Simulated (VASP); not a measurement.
# CaF2: a GW gap and what it depends on

How far does the GW correction to the gap of CaF2 depend on the settings? The starting structure is a measured crystal structure from the Crystallography Open Database. Cell and atoms stay as given.

Calculated with VASP 6.6.1; GW on LDA orbitals, with plane waves and PAW data sets made for GW.

### Step 1. The starting structure

Symmetry: Fm-3m, No. 225, cubic system. Conventional cell: a = 5.451 Å, b = 5.451 Å, c = 5.451 Å, α = 90.00°, β = 90.00°, γ = 90.00°. Nearest to Ca lie 8 F at 2.36 Å. F has 4 Ca at 2.36 Å nearest. Farther neighbours and most contacts between anions are not listed.

### Step 2. G0W0 (response cutoff 100 eV, 4×4×4 mesh)

It reads the orbitals and their derivatives (WAVECAR and WAVEDER) of a run with the empty bands, which follows a ground-state run; neither is shown.

The input, INCAR:

```
SYSTEM = CaF2
PREC = Accurate
ENCUT = 520
ISMEAR = 0
SIGMA = 0.01
LREAL = .FALSE.
GGA = CA
NBANDS = 92
ALGO = EVGW0
NELMGW = 1
ENCUTGW = 100
NOMEGA = 40
PRECFOCK = Fast
NBANDSGW = 20
LWAVE = .FALSE.
LCHARG = .FALSE.
```

The input, POSCAR:

```
CaF2
1.0
    0.0000000000      2.7254750000      2.7254750000
    2.7254750000      0.0000000000      2.7254750000
    2.7254750000      2.7254750000      0.0000000000
Ca F
1 2
Direct
    0.5000000000      0.5000000000      0.5000000000
    0.7500000000      0.7500000000      0.7500000000
    0.2500000000      0.2500000000      0.2500000000
```

The input, KPOINTS:

```
Automatic mesh
0
Gamma
4 4 4
0 0 0
```

PAW data sets: Ca_sv_GW and F_GW (LDA family, release 64).

The run is started by

```sh
$ mpirun -np 4 vasp_std
```

The program printed:

```text
[banner, memory and clock lines left out]
running    4 mpi-ranks, on    1 nodes
 distrk:  each k-point on    4 cores,    1 groups
 distr:  one band on    1 cores,    4 groups

 POSCAR found type information on POSCAR CaF
 POSCAR found :  2 types and       3 ions
|                                                                             |
|           W    W    AA    RRRRR   N    N  II  N    N   GGGG   !!!           |
|           W    W   A  A   R    R  NN   N  II  NN   N  G    G  !!!           |
|           W    W  A    A  R    R  N N  N  II  N N  N  G       !!!           |
|           W WW W  AAAAAA  RRRRR   N  N N  II  N  N N  G  GGG   !            |
|           WW  WW  A    A  R   R   N   NN  II  N   NN  G    G                |
|           W    W  A    A  R    R  N    N  II  N    N   GGGG   !!!           |
|                                                                             |
|     The default for ENCUTGWSOFT is different in this version of VASP.       |
|     please manually set ENCUTGWSOFT =100 in the INCAR file.                 |
|                                                                             |

 LDA part: xc-table for (Slater(with rela. corr.)+CA(PZ))
 , standard interpolation
 found WAVECAR, reading the header
 POSCAR, INCAR and KPOINTS ok, starting setup
 FFT: planning ... GRIDC
 FFT: planning ... GRID_SOFT
 FFT: planning ... GRID
 reading WAVECAR
 the WAVECAR file was read successfully
 initial charge from wavefunction
 available memory per node:     54.15 GB, setting MAXMEM to     55451

 The Fermi energy was updated, please check that it is located mid-gap
 values below the HOMO (VB) or above the LUMO (CB) will cause erroneous energies
 E-fermi :   4.0656

 calculate exact exchange contribution
 the WAVEDER file was read successfully
energies w=
    0.000    0.000    1.489    0.000    2.970    0.000    4.434    0.000
    5.875    0.000    7.288    0.000    8.671    0.000   10.023    0.000
   11.346    0.000   12.642    0.000   13.914    0.000   15.169    0.000
   16.411    0.000   17.647    0.000   18.884    0.000   20.129    0.000
   21.391    0.000   22.678    0.000   24.002    0.000   25.373    0.000
   26.805    0.000   28.314    0.000   29.918    0.000   31.641    0.000
   33.509    0.000   35.558    0.000   37.831    0.000   40.386    0.000
   43.298    0.000   46.669    0.000   50.640    0.000   55.412    0.000
   61.279    0.000   68.692    0.000   78.379    0.000   91.587    0.000
  110.655    0.000  140.529    0.000  193.806    0.000  314.881    0.000
 responsefunction array rank=     100
 LDA part: xc-table for (Slater(with rela. corr.)+CA(PZ))
 , standard interpolation

 min. memory requirement per mpi rank    104.7 MB, per node    418.9 MB

 allocating  10 responsefunctions rank=   100
 shmem allocating  40 responsefunctions rank=   100
 response function shared by NCSHMEM nodes    1
 Doing           10  frequencies on each core in blocks of           40
NQ=   1    0.0000    0.0000    0.0000,
|.........|.........|.........|.........|.........|.........|.........|.........
 performed        152000 updates of chi_q(r,r)
 total number of BLAS operations          9.65 Gflops
NQ=   2    0.2500    0.0000    0.0000,
|.........|.........|.........|.........|.........|.........|.........|.........
 performed        436000 updates of chi_q(r,r)
 total number of BLAS operations         30.21 Gflops
NQ=   3    0.5000    0.0000    0.0000,
|.........|.........|.........|.........|.........|.........|.........|.........
 performed        654000 updates of chi_q(r,r)
 total number of BLAS operations         44.38 Gflops
NQ=   4    0.2500    0.2500    0.0000,
|.........|.........|.........|.........|.........|.........|.........|.........
 performed        913000 updates of chi_q(r,r)
 total number of BLAS operations         59.00 Gflops
NQ=   5    0.5000    0.2500    0.0000,
|.........|.........|.........|.........|.........|.........|.........|.........
 performed       1256000 updates of chi_q(r,r)
 total number of BLAS operations         83.29 Gflops
NQ=   6   -0.2500    0.2500    0.0000,
|.........|.........|.........|.........|.........|.........|.........|.........
 performed       1562000 updates of chi_q(r,r)
 total number of BLAS operations        104.53 Gflops
NQ=   7    0.5000    0.5000    0.0000,
|.........|.........|.........|.........|.........|.........|.........|.........
 performed       1765000 updates of chi_q(r,r)
 total number of BLAS operations        118.33 Gflops
NQ=   8   -0.2500    0.5000    0.2500,
|.........|.........|.........|.........|.........|.........|.........|.........
 performed       2027000 updates of chi_q(r,r)
 total number of BLAS operations        139.35 Gflops
 resolving degeneracies of screened two electron integrals

 calculate QP shifts <psi_nk| G(iteration)W_0 |psi_nk>: iteration 1
 entering main loop
```

Elapsed: 25 s, on 4 MPI ranks of AMD EPYC 7R13 (Zen 3), shared host; peak memory 0.57 GiB.

The logs omit lines about the potential files and the build; timing stands in the text.

From OUTCAR (step 2):

```text
ion  position               nearest neighbor table
   1  0.500  0.500  0.500-   3 2.36   3 2.36   3 2.36   2 2.36   3 2.36   2 2.36   2 2.36   2 2.36

  LATTYP: Found a face centered cubic cell.
 ALAT       =     5.4509500000

 Subroutine GETGRP returns: Found 48 space group operations
 (whereof 48 operations were pure point group operations)

The static configuration has the point symmetry O_h .

 Found      8 irreducible k-points:

   k-points           NKPTS =      8   k-points in BZ     NKDIM =     64   number of bands    NBANDS=     92

   dimension x,y,z NGX =    30 NGY =   30 NGZ =   30
   dimension x,y,z NGXF=    60 NGYF=   60 NGZF=   60

   ENCUT  =  520.0 eV  38.22 Ry    6.18 a.u.   7.17  7.17  7.17*2*pi/ulx,y,z

   NELECT =      24.0000    total number of electrons

  energy-cutoff  :      520.00
  volume of cell :       40.49
      direct lattice vectors                 reciprocal lattice vectors
     0.000000000  2.725475000  2.725475000    -0.183454260  0.183454260  0.183454260
     2.725475000  0.000000000  2.725475000     0.183454260 -0.183454260  0.183454260
     2.725475000  2.725475000  0.000000000     0.183454260  0.183454260 -0.183454260

 k-points in reciprocal lattice and weights: Automatic mesh
   0.00000000  0.00000000  0.00000000       0.016
   0.25000000  0.00000000  0.00000000       0.125
   0.50000000  0.00000000  0.00000000       0.062
   0.25000000  0.25000000  0.00000000       0.094
   0.50000000  0.25000000  0.00000000       0.375
  -0.25000000  0.25000000  0.00000000       0.188
   0.50000000  0.50000000  0.00000000       0.047
  -0.25000000  0.50000000  0.25000000       0.094

 E-fermi :   4.0656

 QP shifts <psi_nk| G(iteration)W_0 |psi_nk>: iteration 1
 for sc-GW calculations column KS-energies equals QP-energies in previous step
 and V_xc(KS)=  KS-energies - (<T + V_ion + V_H > + <T+V_H+V_ion>^1  + <V_x>^1)
 k-point   1 :       0.0000    0.0000    0.0000
  band No.  KS-energies  QP-energies   sigma(KS)   V_xc(KS)     V^pw_x(r,r')   Z            occupation Imag(sigma)
    ...
      9      -1.5964      -3.6606     -22.8165     -20.1500     -27.8129       0.7741       2.0000       0.2643
     10       0.3302      -1.5998     -25.0600     -22.6094     -30.1777       0.7875       2.0000       0.2148
     11       0.3302      -1.5998     -25.0600     -22.6094     -30.1777       0.7875       2.0000       0.2148
     12       0.3302      -1.5998     -25.0600     -22.6094     -30.1777       0.7875       2.0000       0.2148
     13       7.5432       9.1038      -8.2920     -10.0795      -5.0818       0.8731       0.0000      -0.1105
     14       9.6509      13.1602     -10.5574     -14.7080      -6.6335       0.8455       0.0000      -0.1517
     15       9.6509      13.1602     -10.5574     -14.7080      -6.6335       0.8455       0.0000      -0.1517
     16      11.8328      15.8674     -13.8706     -18.7710     -10.0479       0.8233       0.0000      -0.1862
    ...

 k-point   2 :       0.2500    0.0000    0.0000
  band No.  KS-energies  QP-energies   sigma(KS)   V_xc(KS)     V^pw_x(r,r')   Z            occupation Imag(sigma)
    ...
      9      -1.1489      -3.2209     -23.2793     -20.6286     -28.2681       0.7817       2.0000       0.2476
     10      -0.2601      -2.2451     -24.0028     -21.4672     -28.9726       0.7829       2.0000       0.2244
     11       0.0642      -1.8820     -24.6845     -22.2003     -29.7622       0.7835       2.0000       0.2193
     12       0.0642      -1.8820     -24.6845     -22.2003     -29.7622       0.7835       2.0000       0.2193
     13       8.8655      10.6480      -9.1903     -11.2483      -6.0775       0.8662       0.0000      -0.1157
     14       9.7658      13.2622     -10.8251     -14.9768      -6.9469       0.8421       0.0000      -0.1535
     15       9.7658      13.2622     -10.8251     -14.9768      -6.9469       0.8421       0.0000      -0.1535
     16      11.4155      15.2771     -13.0690     -17.7076      -9.2352       0.8325       0.0000      -0.1760
    ...

 k-point   3 :       0.5000    0.0000    0.0000
  band No.  KS-energies  QP-energies   sigma(KS)   V_xc(KS)     V^pw_x(r,r')   Z            occupation Imag(sigma)
    ...
      9      -0.7453      -2.8040     -23.6566     -21.0250     -28.6662       0.7823       2.0000       0.2390
     10      -0.6968      -2.7563     -23.4721     -20.8479     -28.4071       0.7848       2.0000       0.2322
     11      -0.2681      -2.2641     -24.4621     -21.9046     -29.5591       0.7805       2.0000       0.2280
     12      -0.2681      -2.2641     -24.4621     -21.9046     -29.5591       0.7805       2.0000       0.2280
     13       9.8771      13.3871     -10.9387     -15.1164      -7.0552       0.8402       0.0000      -0.1567
     14       9.8771      13.3871     -10.9387     -15.1164      -7.0552       0.8402       0.0000      -0.1567
     15      10.2835      13.7889     -11.8275     -15.9774      -7.9998       0.8447       0.0000      -0.1526
     16      10.9217      12.6548      -8.4853     -10.5037      -5.4326       0.8587       0.0000      -0.1362
    ...

 k-point   4 :       0.2500    0.2500    0.0000
  band No.  KS-energies  QP-energies   sigma(KS)   V_xc(KS)     V^pw_x(r,r')   Z            occupation Imag(sigma)
    ...
      9      -1.0970      -3.1711     -22.7936     -20.1506     -27.6576       0.7847       2.0000       0.2420
     10      -0.5983      -2.5840     -23.8476     -21.3074     -28.8599       0.7817       2.0000       0.2352
     11       0.3297      -1.5875     -25.0986     -22.6618     -30.2190       0.7868       2.0000       0.2157
     12       0.3297      -1.5875     -25.0986     -22.6618     -30.2190       0.7868       2.0000       0.2157
     13       8.9633      11.4132     -10.3569     -13.2370      -7.1942       0.8506       0.0000      -0.1254
     14       9.8383      12.3847      -9.4951     -12.4686      -5.8466       0.8564       0.0000      -0.1376
     15      10.1063      13.7533     -10.8490     -15.1975      -6.8156       0.8387       0.0000      -0.1625
     16      11.0716      14.8940     -13.1088     -17.6960      -9.3324       0.8333       0.0000      -0.1679
    ...

[... 4 further parts left out ...]
```

G0W0 (response cutoff 100 eV, 4×4×4 mesh): the quasiparticle gap on this mesh is 10.406 eV, +3.450 eV from the LDA gap on the same points, with 92 bands.

### Step 3. G0W0 (response cutoff 160 eV, 4×4×4 mesh)

It reads the orbitals and their derivatives (WAVECAR and WAVEDER) of a run with the empty bands, which follows a ground-state run; neither is shown.

INCAR, as its differences from that of step 2:

```diff
@@ -7,6 +7,6 @@
 GGA = CA
-NBANDS = 92
+NBANDS = 188
 ALGO = EVGW0
 NELMGW = 1
-ENCUTGW = 100
+ENCUTGW = 160
 NOMEGA = 40
```

POSCAR is that of step 2.

KPOINTS is that of step 2.

The run is started by

```sh
$ mpirun -np 4 vasp_std
```

The program printed:

```text
[banner, memory and clock lines left out]
running    4 mpi-ranks, on    1 nodes
[...]
|                                                                             |
|           W    W    AA    RRRRR   N    N  II  N    N   GGGG   !!!           |
|           W    W   A  A   R    R  NN   N  II  NN   N  G    G  !!!           |
|           W    W  A    A  R    R  N N  N  II  N N  N  G       !!!           |
|           W WW W  AAAAAA  RRRRR   N  N N  II  N  N N  G  GGG   !            |
|           WW  WW  A    A  R   R   N   NN  II  N   NN  G    G                |
|           W    W  A    A  R    R  N    N  II  N    N   GGGG   !!!           |
|                                                                             |
|     The default for ENCUTGWSOFT is different in this version of VASP.       |
|     please manually set ENCUTGWSOFT =160 in the INCAR file.                 |
|                                                                             |

 LDA part: xc-table for (Slater(with rela. corr.)+CA(PZ))
[...]
total number of BLAS operations        352.10 Gflops
NQ=   4    0.2500    0.2500    0.0000,
|.........|.........|.........|.........|.........|.........|.........|.........
 performed       1944000 updates of chi_q(r,r)
 total number of BLAS operations        491.15 Gflops
NQ=   5    0.5000    0.2500    0.0000,
|.........|.........|.........|.........|.........|.........|.........|.........
 performed       2665000 updates of chi_q(r,r)
 total number of BLAS operations        690.85 Gflops
NQ=   6   -0.2500    0.2500    0.0000,
|.........|.........|.........|.........|.........|.........|.........|.........
 performed       3311000 updates of chi_q(r,r)
 total number of BLAS operations        881.46 Gflops
NQ=   7    0.5000    0.5000    0.0000,
|.........|.........|.........|.........|.........|.........|.........|.........
 performed       3746000 updates of chi_q(r,r)
 total number of BLAS operations       1007.31 Gflops
NQ=   8   -0.2500    0.5000    0.2500,
|.........|.........|.........|.........|.........|.........|.........|.........
 performed       4302000 updates of chi_q(r,r)
 total number of BLAS operations       1185.26 Gflops
 resolving degeneracies of screened two electron integrals

 calculate QP shifts <psi_nk| G(iteration)W_0 |psi_nk>: iteration 1
 entering main loop
[key lines of the parts left out:]
E-fermi :   4.0656
```

Elapsed: 53 s, on 4 MPI ranks; peak memory 0.8 GiB.

From OUTCAR (step 3):

```text
 QP shifts <psi_nk| G(iteration)W_0 |psi_nk>: iteration 1
 for sc-GW calculations column KS-energies equals QP-energies in previous step
 and V_xc(KS)=  KS-energies - (<T + V_ion + V_H > + <T+V_H+V_ion>^1  + <V_x>^1)
 k-point   1 :       0.0000    0.0000    0.0000
  band No.  KS-energies  QP-energies   sigma(KS)   V_xc(KS)     V^pw_x(r,r')   Z            occupation Imag(sigma)
    ...
      9      -1.5964      -3.7407     -22.9307     -20.1500     -27.8129       0.7711       2.0000       0.2630
     10       0.3302      -1.6969     -25.1970     -22.6094     -30.1777       0.7834       2.0000       0.2179
     11       0.3302      -1.6969     -25.1970     -22.6094     -30.1777       0.7834       2.0000       0.2179
     12       0.3302      -1.6969     -25.1970     -22.6094     -30.1777       0.7834       2.0000       0.2179
     13       7.5432       9.0957      -8.2988     -10.0795      -5.0818       0.8719       0.0000      -0.1069
     14       9.6509      13.0164     -10.7281     -14.7080      -6.6335       0.8456       0.0000      -0.1562
     15       9.6509      13.0164     -10.7281     -14.7080      -6.6335       0.8456       0.0000      -0.1562
     16      11.8328      15.6526     -14.1146     -18.7710     -10.0479       0.8203       0.0000      -0.2069
    ...

[... 1 part as in an earlier step ...]

[... 2 further parts left out ...]
[key lines of the parts left out:]
E-fermi :   4.0656
```

G0W0 (response cutoff 160 eV, 4×4×4 mesh): the quasiparticle gap on this mesh is 10.491 eV, +3.535 eV from the LDA gap on the same points, with 188 bands.

### Step 4. G0W0 (response cutoff 240 eV, 4×4×4 mesh)

It reads the orbitals and their derivatives (WAVECAR and WAVEDER) of a run with the empty bands, which follows a ground-state run; neither is shown.

INCAR, as its differences from that of step 3:

```diff
@@ -7,6 +7,6 @@
 GGA = CA
-NBANDS = 188
+NBANDS = 344
 ALGO = EVGW0
 NELMGW = 1
-ENCUTGW = 160
+ENCUTGW = 240
 NOMEGA = 40
```

POSCAR is that of step 3.

KPOINTS is that of step 3.

The run is started by

```sh
$ mpirun -np 4 vasp_std
```

The program printed:

```text
[banner, memory and clock lines left out]
running    4 mpi-ranks, on    1 nodes
[...]
|                                                                             |
|           W    W    AA    RRRRR   N    N  II  N    N   GGGG   !!!           |
|           W    W   A  A   R    R  NN   N  II  NN   N  G    G  !!!           |
|           W    W  A    A  R    R  N N  N  II  N N  N  G       !!!           |
|           W WW W  AAAAAA  RRRRR   N  N N  II  N  N N  G  GGG   !            |
|           WW  WW  A    A  R   R   N   NN  II  N   NN  G    G                |
|           W    W  A    A  R    R  N    N  II  N    N   GGGG   !!!           |
|                                                                             |
|     The default for ENCUTGWSOFT is different in this version of VASP.       |
|     please manually set ENCUTGWSOFT =240 in the INCAR file.                 |
|                                                                             |

 LDA part: xc-table for (Slater(with rela. corr.)+CA(PZ))
[...]
total number of BLAS operations       2420.83 Gflops
NQ=   4    0.2500    0.2500    0.0000,
|.........|.........|.........|.........|.........|.........|.........|.........
 performed       3621000 updates of chi_q(r,r)
 total number of BLAS operations       3379.97 Gflops
NQ=   5    0.5000    0.2500    0.0000,
|.........|.........|.........|.........|.........|.........|.........|.........
 performed       4956000 updates of chi_q(r,r)
 total number of BLAS operations       4659.07 Gflops
NQ=   6   -0.2500    0.2500    0.0000,
|.........|.........|.........|.........|.........|.........|.........|.........
 performed       6153000 updates of chi_q(r,r)
 total number of BLAS operations       5760.43 Gflops
NQ=   7    0.5000    0.5000    0.0000,
|.........|.........|.........|.........|.........|.........|.........|.........
 performed       6965000 updates of chi_q(r,r)
 total number of BLAS operations       6520.86 Gflops
NQ=   8   -0.2500    0.5000    0.2500,
|.........|.........|.........|.........|.........|.........|.........|.........
 performed       7997000 updates of chi_q(r,r)
 total number of BLAS operations       7591.70 Gflops
 resolving degeneracies of screened two electron integrals

 calculate QP shifts <psi_nk| G(iteration)W_0 |psi_nk>: iteration 1
 entering main loop
[key lines of the parts left out:]
E-fermi :   4.0656
```

Wall time 2.3 min (4 MPI ranks); peak memory 1.3 GiB; 9.2 min of CPU time.

Parts of OUTCAR (step 4):

```text
 QP shifts <psi_nk| G(iteration)W_0 |psi_nk>: iteration 1
 for sc-GW calculations column KS-energies equals QP-energies in previous step
 and V_xc(KS)=  KS-energies - (<T + V_ion + V_H > + <T+V_H+V_ion>^1  + <V_x>^1)
 k-point   1 :       0.0000    0.0000    0.0000
  band No.  KS-energies  QP-energies   sigma(KS)   V_xc(KS)     V^pw_x(r,r')   Z            occupation Imag(sigma)
    ...
      9      -1.5964      -3.8550     -23.0870     -20.1500     -27.8129       0.7690       2.0000       0.2633
     10       0.3302      -1.8358     -25.3838     -22.6094     -30.1777       0.7807       2.0000       0.2229
     11       0.3302      -1.8358     -25.3838     -22.6094     -30.1777       0.7807       2.0000       0.2229
     12       0.3302      -1.8358     -25.3838     -22.6094     -30.1777       0.7807       2.0000       0.2229
     13       7.5432       9.0808      -8.3143     -10.0795      -5.0818       0.8711       0.0000      -0.1027
     14       9.6509      12.9328     -10.8253     -14.7080      -6.6335       0.8453       0.0000      -0.1557
     15       9.6509      12.9328     -10.8253     -14.7080      -6.6335       0.8453       0.0000      -0.1557
     16      11.8328      15.4518     -14.2718     -18.7710     -10.0479       0.8044       0.0000      -0.2115
    ...

[... 1 part as in an earlier step ...]

[... 2 further parts left out ...]
[key lines of the parts left out:]
E-fermi :   4.0656
```

G0W0 (response cutoff 240 eV, 4×4×4 mesh): the quasiparticle gap on this mesh is 10.619 eV, +3.663 eV from the LDA gap on the same points, with 344 bands.

(Part 1 of 2 ends here.)

[Lines on the potential files, build, host, timing and source positions are cut from VASP's logs without a mark.]

[Logs are printed without paths, hosts, clocks, repeated set-up lines and the standing remarks that a program may print on its own settings, such as how far it seeks lower states.]

[Hosts, paths, dates, database ids (printed as entryN), source tags and the programs' standing remarks are cut or masked in the printed files.]
